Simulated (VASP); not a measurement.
# LaHg (Pm-3m) in VASP: a series of runs

The runs below take LaHg through single point, with LDA, BLYP, PBEsol.

Program: VASP 6.6.1. These are calculated values, not measurements. Logs are shortened: lines on timing, memory, paths and dates and some standing lists are left out, and cuts for length are marked.

## (1) The cell of the first run

Symmetry: Pm-3m, No. 221, cubic system. Conventional cell: a = 3.864 Å, b = 3.864 Å, c = 3.864 Å, α = 90.00°, β = 90.00°, γ = 90.00°. Within 4.4 Å of La (site symmetry m-3m) lie 8 Hg at 3.35 Å and 6 La at 3.86 Å. Within 4.4 Å of Hg (site symmetry m-3m) lie 8 La at 3.35 Å and 6 Hg at 3.86 Å.

## (2) Single point, LDA

Contents of INCAR:

```
SYSTEM = LaHg
PREC = Accurate
ENCUT = 520
EDIFF = 1E-7
ISMEAR = 1
SIGMA = 0.15
LREAL = .False.
LASPH = .True.
NELM = 100
ALGO = Normal
ISIF = 2
LWAVE = .False.
LCHARG = .False.
GGA = CA
NBANDS = 18
```

Contents of KPOINTS:

```
Automatic mesh
0
Gamma
  7 7 7
  0 0 0
```

Contents of POSCAR:

```
LaHg
1.0
    3.8640000000      0.0000000000      0.0000000000
    0.0000000000      3.8640000000      0.0000000000
    0.0000000000      0.0000000000      3.8640000000
La Hg
1 1
Direct
    0.5000000000      0.5000000000      0.5000000000
    0.0000000000      0.0000000000      0.0000000000
```

Potentials or basis: VASP PAW LDA potentials, release 64 (La, Hg).

On the command line:

```
$ cat potpaw_LDA.64/La/POTCAR potpaw_LDA.64/Hg/POTCAR > POTCAR
$ mpirun -np 1 vasp_std > vasp.out
```

OUTCAR:

```text
SYSTEM = LaHg
   PREC = Accurate
   ENCUT = 520
   EDIFF = 1E-7
   ISMEAR = 1
   LREAL = .False.
   LASPH = .True.
   NELM = 100
   ISIF = 2
   GGA = CA

 ion  position               nearest neighbor table
   1  0.500  0.500  0.500-   2 3.35   2 3.35   2 3.35   2 3.35   2 3.35   2 3.35   2 3.35   2 3.35

   2  0.000  0.000  0.000-   1 3.35   1 3.35   1 3.35   1 3.35   1 3.35   1 3.35   1 3.35   1 3.35

  LATTYP: Found a simple cubic cell.
 ALAT       =     3.8640000000

  Lattice vectors:

 A1 = (   3.8640000000,   0.0000000000,   0.0000000000)
 A2 = (   0.0000000000,   3.8640000000,   0.0000000000)
 A3 = (   0.0000000000,   0.0000000000,   3.8640000000)

Analysis of symmetry for initial positions (statically):
=====================================================================
 Subroutine PRICEL returns:
 Original cell was already a primitive cell.

 Routine SETGRP: Setting up the symmetry group for a
 simple cubic supercell.

 Subroutine GETGRP returns: Found 48 space group operations
 (whereof 48 operations were pure point group operations)
 out of a pool of 48 trial point group operations.

The static configuration has the point symmetry O_h .

Analysis of symmetry for dynamics (positions and initial velocities):
=====================================================================
 Subroutine PRICEL returns:
 Original cell was already a primitive cell.

 Routine SETGRP: Setting up the symmetry group for a
 simple cubic supercell.

 Subroutine GETGRP returns: Found 48 space group operations
 (whereof 48 operations were pure point group operations)
 out of a pool of 48 trial point group operations.

The dynamic configuration has the point symmetry O_h .

 Subroutine INISYM returns: Found 48 space group operations
 (whereof 48 operations are pure point group operations),
 and found     1 'primitive' translations

----------------------------------------------------------------------------------------

                                     Primitive cell

  volume of cell :      57.6914

  direct lattice vectors                    reciprocal lattice vectors
     3.864000000  0.000000000  0.000000000     0.258799172  0.000000000  0.000000000
     0.000000000  3.864000000  0.000000000     0.000000000  0.258799172  0.000000000
     0.000000000  0.000000000  3.864000000     0.000000000  0.000000000  0.258799172

  length of vectors
     3.864000000  3.864000000  3.864000000     0.258799172  0.258799172  0.258799172

  position of ions in fractional coordinates (direct lattice)
     0.500000000  0.500000000  0.500000000
     0.000000000  0.000000000  0.000000000

  ion indices of the primitive-cell ions
   primitive index   ion index
                 1           1
                 2           2

----------------------------------------------------------------------------------------

 KPOINTS: Automatic mesh

Automatic generation of k-mesh.
 Grid dimensions read from file:
 generate k-points for:    7    7    7

 Generating k-lattice:

  Cartesian coordinates                     Fractional coordinates (reciprocal lattice)
     0.036971310  0.000000000  0.000000000     0.142857143  0.000000000  0.000000000
     0.000000000  0.036971310  0.000000000     0.000000000  0.142857143  0.000000000
     0.000000000  0.000000000  0.036971310     0.000000000  0.000000000  0.142857143

  Length of vectors
     0.036971310  0.036971310  0.036971310

  Shift w.r.t. Gamma in fractional coordinates (k-lattice)
     0.000000000  0.000000000  0.000000000

 Subroutine IBZKPT returns following result:
 ===========================================

 Found     20 irreducible k-points:

 Following reciprocal coordinates:
            Coordinates               Weight
  0.000000  0.000000  0.000000      1.000000
  0.142857  0.000000  0.000000      6.000000
  0.285714  0.000000  0.000000      6.000000
  0.428571  0.000000  0.000000      6.000000
  0.142857  0.142857  0.000000     12.000000
  0.285714  0.142857  0.000000     24.000000
[... 12 lines left out ...]
  0.428571  0.428571  0.285714     24.000000
  0.428571  0.428571  0.428571      8.000000
   k-points           NKPTS =     20   k-points in BZ     NKDIM =     20   number of bands    NBANDS=     18
   number of dos      NEDOS =    301   number of ions     NIONS =      2
   total plane-waves  NPLWV =  27000
   dimension x,y,z NGX =    30 NGY =   30 NGZ =   30
   dimension x,y,z NGXF=    60 NGYF=   60 NGZF=   60
   ions per type =               1   1
   NGX,Y,Z   is equivalent  to a cutoff of  12.91, 12.91, 12.91 a.u.
   NGXF,Y,Z  is equivalent  to a cutoff of  25.81, 25.81, 25.81 a.u.
 SYSTEM =  LaHg
   PREC   = accura    normal or accurate (medium, high low for compatibility)
   ISTART =      0    job   : 0-new  1-cont  2-samecut
   ICHARG =      2    charge: 1-file 2-atom 10-const
   ISPIN  =      1    spin polarized calculation?
   LNONCOLLINEAR =      F non collinear calculations
   LSORBIT =      F    spin-orbit coupling
   LASPH  =      T    aspherical Exc in radial PAW
   ENCUT  =  520.0 eV  38.22 Ry    6.18 a.u.   7.18  7.18  7.18*2*pi/ulx,y,z
   NELM   =    100;   NELMIN=  2; NELMDL= -5     # of ELM steps
   EDIFF  = 0.1E-06   stopping-criterion for ELM
   LREAL  =      F    real-space projection
   EDIFFG = 0.1E-05   stopping-criterion for IOM
   NSW    =      0    number of steps for IOM
   IBRION =     -1    ionic relax: 0-MD 1-quasi-New 2-CG
   NFREE  =      0    steps in history (QN), initial steepest desc. (CG)
   ISIF   =      2    stress and relaxation
   ISYM   =      2    0-nonsym 1-usesym 2-fastsym
   POTIM  = 0.5000    time-step for ionic-motion
   TEBEG  =    0.0;   TEEND  =   0.0 temperature during run
   PSTRESS=    0.0 pullay stress
   NELECT =      23.0000    total number of electrons
   NUPDOWN=      -1.0000    fix difference up-down
   EMIN   =  10.00;   EMAX   =-10.00  energy-range for DOS
   EFERMI =   0.00;   METHOD = LEGACY
   ISMEAR =     1;   SIGMA  =   0.15  broadening in eV -4-tet -1-fermi 0-gaus
   EFERMI_NEDOS =   21; number of points for ismear=-14 and -15
   IALGO  =     38    algorithm
   IMIX   =      4    mixing-type and parameters
     AMIX     =   0.40;   BMIX     =  1.00
     AMIX_MAG =   1.60;   BMIX_MAG =  1.00
  volume/ion in A,a.u.               =      28.85       194.66
  Fermi-wavevector in a.u.,A,eV,Ry     =   1.204889  2.276910 19.752356  1.451757
  Thomas-Fermi vector in A             =   2.340601
   LORBIT       =      0    0 simple, 1 ext, 2 COOP (PROOUT), +10 PAW based schemes
   GGA     = CA    functional components
   LHFCALC =     F    Hartree Fock is set to
   AEXX    =    0.0000 exact exchange contribution
   IVDW    =     0    specifies the selected vdW correction
   LEPSILON=     F    determine dielectric tensor
   LRPA    =     F    only Hartree local field effects (RPA)
 non-spin polarized calculation
 Methfessel and Paxton  Order N= 1 SIGMA  =   0.15
  energy-cutoff  :      520.00
  volume of cell :       57.69
 maximum number of plane-waves:      1571
 NGX is ok and might be reduce to    30
   NGX = 15   NGY = 15   NGZ = 15

 number of electron      22.9999997 magnetization

 Free energy of the ion-electron system (eV)
  ---------------------------------------------------
  ext. energy  EPLUGINS =         0.00000000
  ---------------------------------------------------
  free energy    TOTEN  =        -7.65270105 eV

  energy without entropy =       -7.64985405  energy(sigma->0) =       -7.65175205

 E-fermi :   6.4469     XC(G=0): -10.5564

 val. band max:        6.3998380221   @ k =   0.1429   0.0000   0.0000
 cond. band min:       6.4893621513   @ k =   0.2857   0.2857   0.1429
 fundamental gap:      0.0895241292
 Fermi energy:         6.4469299354

 k-point     1 :       0.0000    0.0000    0.0000
  band No.  band energies     occupation
      1     -26.5769      2.00000
      2     -10.0464      2.00000
      3     -10.0464      2.00000
      4     -10.0464      2.00000
      5      -1.1578      2.00000
      6      -1.1578      2.00000
[... 10 lines left out ...]
     17       7.8183     -0.00000
     18       7.8187     -0.00000

 k-point     2 :       0.1429    0.0000    0.0000
  band No.  band energies     occupation
      1     -26.5675      2.00000
      2     -10.1861      2.00000
      3     -10.0385      2.00000
      4     -10.0385      2.00000
      5      -1.1365      2.00000
      6      -1.0658      2.00000
[... 10 lines left out ...]
     17       7.8398     -0.00000
     18       7.8429     -0.00000

 k-point     3 :       0.2857    0.0000    0.0000
  band No.  band energies     occupation
      1     -26.5462      2.00000
      2     -10.4811      2.00000
      3     -10.0208      2.00000
      4     -10.0208      2.00000
      5      -1.0880      2.00000
      6      -0.8651      2.00000
[... 10 lines left out ...]
     17       7.8912     -0.00000
     18       7.8915     -0.00000

 k-point     4 :       0.4286    0.0000    0.0000
  band No.  band energies     occupation
      1     -26.5291      2.00000
      2     -10.7016      2.00000
      3     -10.0065      2.00000
      4     -10.0065      2.00000
      5      -1.0482      2.00000
      6      -0.7520      2.00000
[... 291 lines left out ...]
      4     -10.3298      2.00000
      5      -0.9867      2.00000
      6      -0.8702      2.00000
[... 10 lines left out ...]
     17       8.0161     -0.00000
     18       8.0679     -0.00000

 k-point    19 :       0.4286    0.4286    0.2857
  band No.  band energies     occupation
      1     -26.4574      2.00000
      2     -10.5268      2.00000
      3     -10.5236      2.00000
      4     -10.3100      2.00000
      5      -0.9435      2.00000
      6      -0.8538      2.00000
[... 10 lines left out ...]
     17       8.0469     -0.00000
     18       8.0736     -0.00000

 k-point    20 :       0.4286    0.4286    0.4286
  band No.  band energies     occupation
      1     -26.4416      2.00000
      2     -10.5055      2.00000
      3     -10.5055      2.00000
      4     -10.5042      2.00000
      5      -0.8543      2.00000
      6      -0.7970      2.00000
[... 10 lines left out ...]
     17       8.0561     -0.00000
     18       8.0727     -0.00000

------------------------ aborting loop because EDIFF is reached ----------------------------------------

  FORCE on cell =-STRESS in cart. coord.  units (eV):
  Direction    XX          YY          ZZ          XY          YZ          ZX
  --------------------------------------------------------------------------------------
  -------------------------------------------------------------------------------------
  Total       -1.0481761     -1.0481761     -1.0481761     -0.0000000     -0.0000000      0.0000000
  in kB      -29.1094160    -29.1094160    -29.1094160     -0.0000000     -0.0000000      0.0000000
  external PRESSURE =     -29.1094160 kB  Pullay stress =       0.0000000 kB

 VOLUME and BASIS-vectors are now :
 -----------------------------------------------------------------------------
  energy-cutoff  :      520.00
  volume of cell :       57.69
      direct lattice vectors                 reciprocal lattice vectors
     3.864000000  0.000000000  0.000000000     0.258799172  0.000000000  0.000000000
     0.000000000  3.864000000  0.000000000     0.000000000  0.258799172  0.000000000
     0.000000000  0.000000000  3.864000000     0.000000000  0.000000000  0.258799172

 POSITION                                       TOTAL-FORCE (eV/Angst)
 -----------------------------------------------------------------------------------
      1.93200      1.93200      1.93200         0.000000      0.000000      0.000000
      0.00000      0.00000      0.00000         0.000000      0.000000      0.000000
 -----------------------------------------------------------------------------------
    total drift:                                0.000000     -0.000000     -0.000000

  FREE ENERGIE OF THE ION-ELECTRON SYSTEM (eV)
  ---------------------------------------------------
  free  energy   TOTEN  =        -7.6527010451 eV

  energy  without entropy=       -7.6498540527  energy(sigma->0) =       -7.65175205
```

Run time: 31 s. Hardware: 1 thread of Intel Xeon 8259CL, shared host; peak memory 0.17 GiB.

Results:

```
Free energy            : -7.6527 eV
Pressure               : -2.9 GPa
Band gap on the k mesh : zero (an odd number of electrons rules out a gap without spin polarisation)
```

Levels at points of the mesh, in eV from the Fermi level:
| k point | band 9 | band 10 | band 11 | band 12 | band 13 | band 14 |
| --- | --- | --- | --- | --- | --- | --- |
| (0.00, 0.00, 0.00) | -7.19 | -7.05 | -0.08 | -0.08 | 1.27 | 1.27 |

Caveat: spin-orbit coupling is left out, which moves the levels of the heavy elements.

## (3) Single point, BLYP

Contents of INCAR:

```
  PREC = Accurate
  ENCUT = 520
  EDIFF = 1E-7
  ISMEAR = 1
  SIGMA = 0.15
  LREAL = F
  LASPH = T
  NELM = 100
  ALGO = Normal
  ISIF = 2
  LWAVE = F
  LCHARG = F
  GGA = B5
  ALDAX = 1.0
  AGGAX = 1.0
  AGGAC = 1.0
  ALDAC = 0.0
  NBANDS = 18
```

Contents of KPOINTS:

```
Automatic mesh
0
Gamma
  7 7 7
```

POSCAR is that of step 2.

Potentials or basis: VASP PAW PBE potentials, release 64 (La, Hg).

On the command line:

```
$ cat potpaw_PBE.64/La/POTCAR potpaw_PBE.64/Hg/POTCAR > POTCAR
$ mpirun -np 1 vasp_std > vasp.out
```

It took 75 s on 1 thread of Intel Xeon 8259CL, shared host; peak memory 0.19 GiB.

The run converged. Its results:

* Free energy: -4.5821 eV
* Pressure: 5.9 GPa
* Band gap on the k mesh: zero (an odd number of electrons rules out a gap without spin polarisation)

Levels at points of the mesh, in eV from the Fermi level:
```
           k point  band 9  band 10  band 11  band 12  band 13  band 14
(0.00, 0.00, 0.00)   -7.33    -7.08    -0.07    -0.07     1.17     1.17
```

Caveat: the cell stands under pressure; the PAW data sets were made with another functional, which shifts forces and pressure a little; spin-orbit coupling is left out, which moves the levels of the heavy elements.

(Continued in part 2 of 2.)
